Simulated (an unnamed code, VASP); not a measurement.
# BN (Qingsongite): VASP beside the unnamed code, part 3 of 3

Aim: how closely do two programs agree when they are given the same cell, functional and k mesh? The cell is taken from a series of VASP runs on this material, whose earlier steps may have relaxed, scaled or displaced it; both programs get it as it stands.

VASP 6.6.1 and the unnamed code.

So far: The structure; the unnamed code: zone-centre phonons, PBEsol; VASP: zone-centre phonons, PBEsol; Side by side.

## Step 5: VASP: zone-centre phonons, PBE

Level of this step: PBE; plane waves and PAW (N, B) (VASP).

Second derivatives magnify differences that forces hide, and they need a tight electronic threshold. The cell compared in this pair holds 11.91 Å³, against 11.74 Å³ for the pair before.

The input, INCAR:

```
SYSTEM = BN
PREC = Accurate
ENCUT = 520
EDIFF = 1E-08
NELM = 100
ISMEAR = 0
SIGMA = 0.03
LREAL = .FALSE.
ALGO = Normal
GGA = PE
NBANDS = 10
LORBIT = 11
LWAVE = .FALSE.
LCHARG = .FALSE.
KPAR = 8
IBRION = 8
LEPSILON = .TRUE.
LPEAD = .TRUE.
ISIF = 2
```

The input, POSCAR:

```
BN
1.0
    0.0000000000      1.8127200291      1.8127200291
    1.8127200291      0.0000000000      1.8127200291
    1.8127200291      1.8127200291      0.0000000000
N B
1 1
Direct
    0.7500000000      0.7500000000      0.7500000000
    0.0000000000      0.0000000000      0.0000000000
```

The input, KPOINTS:

```
Automatic mesh
0
Gamma
14 14 14
0 0 0
```

Potentials, in the order of the species: N and B (PBE family, release 64).

Started as:

```bash
$ mpirun -np 8 vasp_std
```

Numbers of over 12 decimals in the logs are rounded to 6 here.

Log:

```text
[banner, memory and clock lines left out]
running    8 mpi-ranks, on    1 nodes
[...]
[... a notice as in an earlier step ...]

 LDA part: xc-table for (Slater+PW92), standard interpolation
 POSCAR, INCAR and KPOINTS ok, starting setup
[...]
entering main loop
       N       E                     dE             d eps       ncg     rms          rms(c)
DAV:   1     0.100642700820E+02    0.10064E+02   -0.50284E+03  2136   0.793E+02
DAV:   2    -0.179126234406E+02   -0.27977E+02   -0.27054E+02  2528   0.171E+02
DAV:   3    -0.184021390984E+02   -0.48952E+00   -0.48872E+00  2444   0.201E+01
DAV:   4    -0.184028125777E+02   -0.67348E-03   -0.67346E-03  2248   0.794E-01
[...]
DAV:  11    -0.174510233832E+02   -0.52586E-05   -0.10543E-05  2410   0.275E-02    0.105E-02
DAV:  12    -0.174510233442E+02    0.38990E-07   -0.19938E-06  2328   0.101E-02    0.635E-04
DAV:  13    -0.174510233425E+02    0.16805E-08   -0.27915E-08  2290   0.173E-03
   1 F= -.17451023E+02 E0= -.17451023E+02  d E =-.592275E-40
[...]
RMM:  10    -0.230727210110E+00   -0.97446E-08   -0.55626E-08 13537   0.746E-06    0.113E-06
 first order change of Fermi-energy   0.16135E-03
 force on displaced ion       1 direction 1 : -23.829  -0.000  -0.000
 Born effective charge ion    1 direction 1 :  -1.907   0.000   0.000
 Linear response progress:
  Degree of freedom:   2/  2
       N       E                     dE             d eps       ncg     rms          rms(c)
RMM:   1    -0.404856213417E-01   -0.40486E-01   -0.21472E-02 21500   0.138E+00
RMM:   2    -0.355535280412E-01    0.49321E-02   -0.19161E-04 13148   0.295E-01    0.135E-01
RMM:   3    -0.356046700247E-01   -0.51142E-04    0.52637E-05 13770   0.701E-02    0.767E-02
RMM:   4    -0.358755685776E-01   -0.27090E-03   -0.11354E-05 13805   0.829E-02    0.764E-03
[...]
RMM:   9    -0.358571315210E-01    0.42846E-07    0.37151E-07 14895   0.145E-05    0.258E-06
RMM:  10    -0.358571296138E-01    0.19071E-08    0.38581E-07 12874   0.558E-06    0.472E-07
RMM:  11    -0.358571314682E-01   -0.18544E-08    0.36221E-07  9577   0.327E-06    0.841E-08
 first order change of Fermi-energy  -0.37364E-05
 force on displaced ion       2 direction 1 : -23.831   0.000   0.000
 Born effective charge ion    2 direction 1 :   1.906   0.000   0.000
 Born effective charges drift removed
 Linear response finished
```

Parts of OUTCAR (step 5):

```text
  Total        0.0003944      0.0003944      0.0003944      0.0000000      0.0000000      0.0000000
  in kB        0.0530384      0.0530384      0.0530384      0.0000000      0.0000000      0.0000000
  external PRESSURE =       0.0530384 kB  Pullay stress =       0.0000000 kB

 POSITION                                       TOTAL-FORCE (eV/Angst)
 -----------------------------------------------------------------------------------
      2.71908      2.71908      2.71908         0.000000      0.000000      0.000000
      0.00000      0.00000      0.00000        -0.000000     -0.000000     -0.000000
 -----------------------------------------------------------------------------------
    total drift:                               -0.000000     -0.000000     -0.000000

 MACROSCOPIC STATIC DIELECTRIC TENSOR (including local field effects in DFT)
 ------------------------------------------------------
           4.601502     0.000000    -0.000000
           0.000000     4.601502    -0.000000
           0.000000     0.000000     4.601502
 ------------------------------------------------------

 MACROSCOPIC STATIC DIELECTRIC TENSOR IONIC CONTRIBUTION
 ------------------------------------------------------
           2.317264    -0.000000     0.000000
          -0.000000     2.317264    -0.000000
           0.000000    -0.000000     2.317264
 ------------------------------------------------------

[... 1 part as in an earlier step ...]

[... 1 further part left out ...]
```

## Step 6: unnamed code: zone-centre phonons, PBE

The same cell, functional and mesh now go to the unnamed code, which takes its cutoff from its data sets.

The cell is taken from a series of VASP runs on this material, whose earlier steps may have relaxed, scaled or displaced it; both programs get it as it stands.

The input, input.yaml:

```yaml
crystal:
  lattice:
    - [0.0, 1.8127200291, 1.8127200291]
    - [1.8127200291, 0.0, 1.8127200291]
    - [1.8127200291, 1.8127200291, 0.0]
  atoms:
    - { symbol: "N", position: [0.75, 0.75, 0.75] }
    - { symbol: B, position: [0.0, 0.0, 0.0] }
hamiltonian:
  xc: pbe
  pseudopotentials: { kind: paw }
kpoints:
  mp_grid: { grid: [14, 14, 14] }
scf:
  occupations: { method: fixed }
phonons:
  method: dfpt
  qpoints: [[0, 0, 0]]
  dielectric: true
  rigid_motions: translations
```

Started as:

```bash
$ dft run input.yaml --threads 4 --pin off --max-ram 9216MiB --backend cpu --events-out ev --progress --plain --runs-dir out
```

Log:

```text
[...]
Crystal: 2 atoms, lattice volume = 11.913 Å³
Basis set: ecut = 420 eV, 259 PW (Γ), exchange–correlation on 36×36×36 points (8 copies of the dense FFT grid, shifted against one another)
Bands: 8, of which v1, the nominal top of the filled ones, is band 4 counted from 1 (3 counted from 0)
Symmetry: 24 space group operations
k-points: 428 of 2744 (irreducible under 4 space group operations, time reversal used)
[...]
ω (cm⁻¹)  modes    IR ((D/Å)²/amu)
[...]
optical modes at Γ + LO–TO along q̂ = [0.0000, 1.0000, 0.0000]:
      ω (cm⁻¹)  modes    IR ((D/Å)²/amu)
       1025.75      2            27.7209
       1260.88      1            13.8604
  optical modes at Γ + LO–TO along q̂ = [0.0000, 0.0000, 1.0000]:
      ω (cm⁻¹)  modes    IR ((D/Å)²/amu)
       1025.75      2            27.7209
       1260.88      1            13.8604
--- Phonons (arbitrary-q DFPT): 1 explicit q-point ---
[...]
[key lines of the parts left out:]
SCF converged after 6 iterations
Free energy (F): -542.275852 eV
Fermi energy:    11.040888 eV
```

Elapsed: 8.7 s, on 4 threads of Arm Neoverse N1, shared host; peak memory 0.4 GiB; 31 s of CPU time.

## Step 7: Side by side

Compared:

| quantity | unnamed code | VASP | difference |
| --- | --- | --- | --- |
| ε∞ xx | 4.62 | 4.60 | +0.30 % |
| ε∞ yy | 4.62 | 4.60 | +0.30 % |
| ε∞ zz | 4.62 | 4.60 | +0.30 % |
| Born charge of N1 (mean of the diagonal) (e) | -1.91 | -1.91 | -0.01 |
| Born charge of B2 (mean of the diagonal) (e) | 1.91 | 1.91 | +0.01 |
| optical mode 1 to 3 (cm⁻¹) | 1025.8 | 1030.7 | -0.48 % |

Modes are paired by rising frequency and degeneracy, not by their patterns, so a pair may still set unlike modes beside each other.

## Step 8: What came out

| Property | Result |
| --- | --- |
| r.m.s. difference of the optical zone-centre modes, each program's sorted by frequency (zone-centre phonons, PBEsol) | 6.2 cm⁻¹ |
| difference in optical mode 1 to 3 (zone-centre phonons, PBEsol) | -0.6 % |
| r.m.s. difference of the optical zone-centre modes, each program's sorted by frequency (zone-centre phonons, PBE) | 4.9 cm⁻¹ |

What this shows: The r.m.s. difference of the optical zone-centre modes, each program's sorted by frequency is 6.2 cm⁻¹ (zone-centre phonons, PBEsol). Among the rows given in per cent, the largest difference of the zone-centre phonons, PBEsol pair is in optical mode 1 to 3, -0.6 %. Such differences can come from data sets, numerical settings and the points named under the comparisons, not from the functional's error against experiment.

[Lines on the potential files, build, host, timing and source positions are cut from VASP's logs without a mark.]

[Logs are printed without paths, hosts, clocks, repeated set-up lines and the standing remarks that a program may print on its own settings, such as how far it seeks lower states.]

[Hosts, paths, dates, database ids (printed as entryN), source tags and the programs' standing remarks are cut or masked in the printed files.]
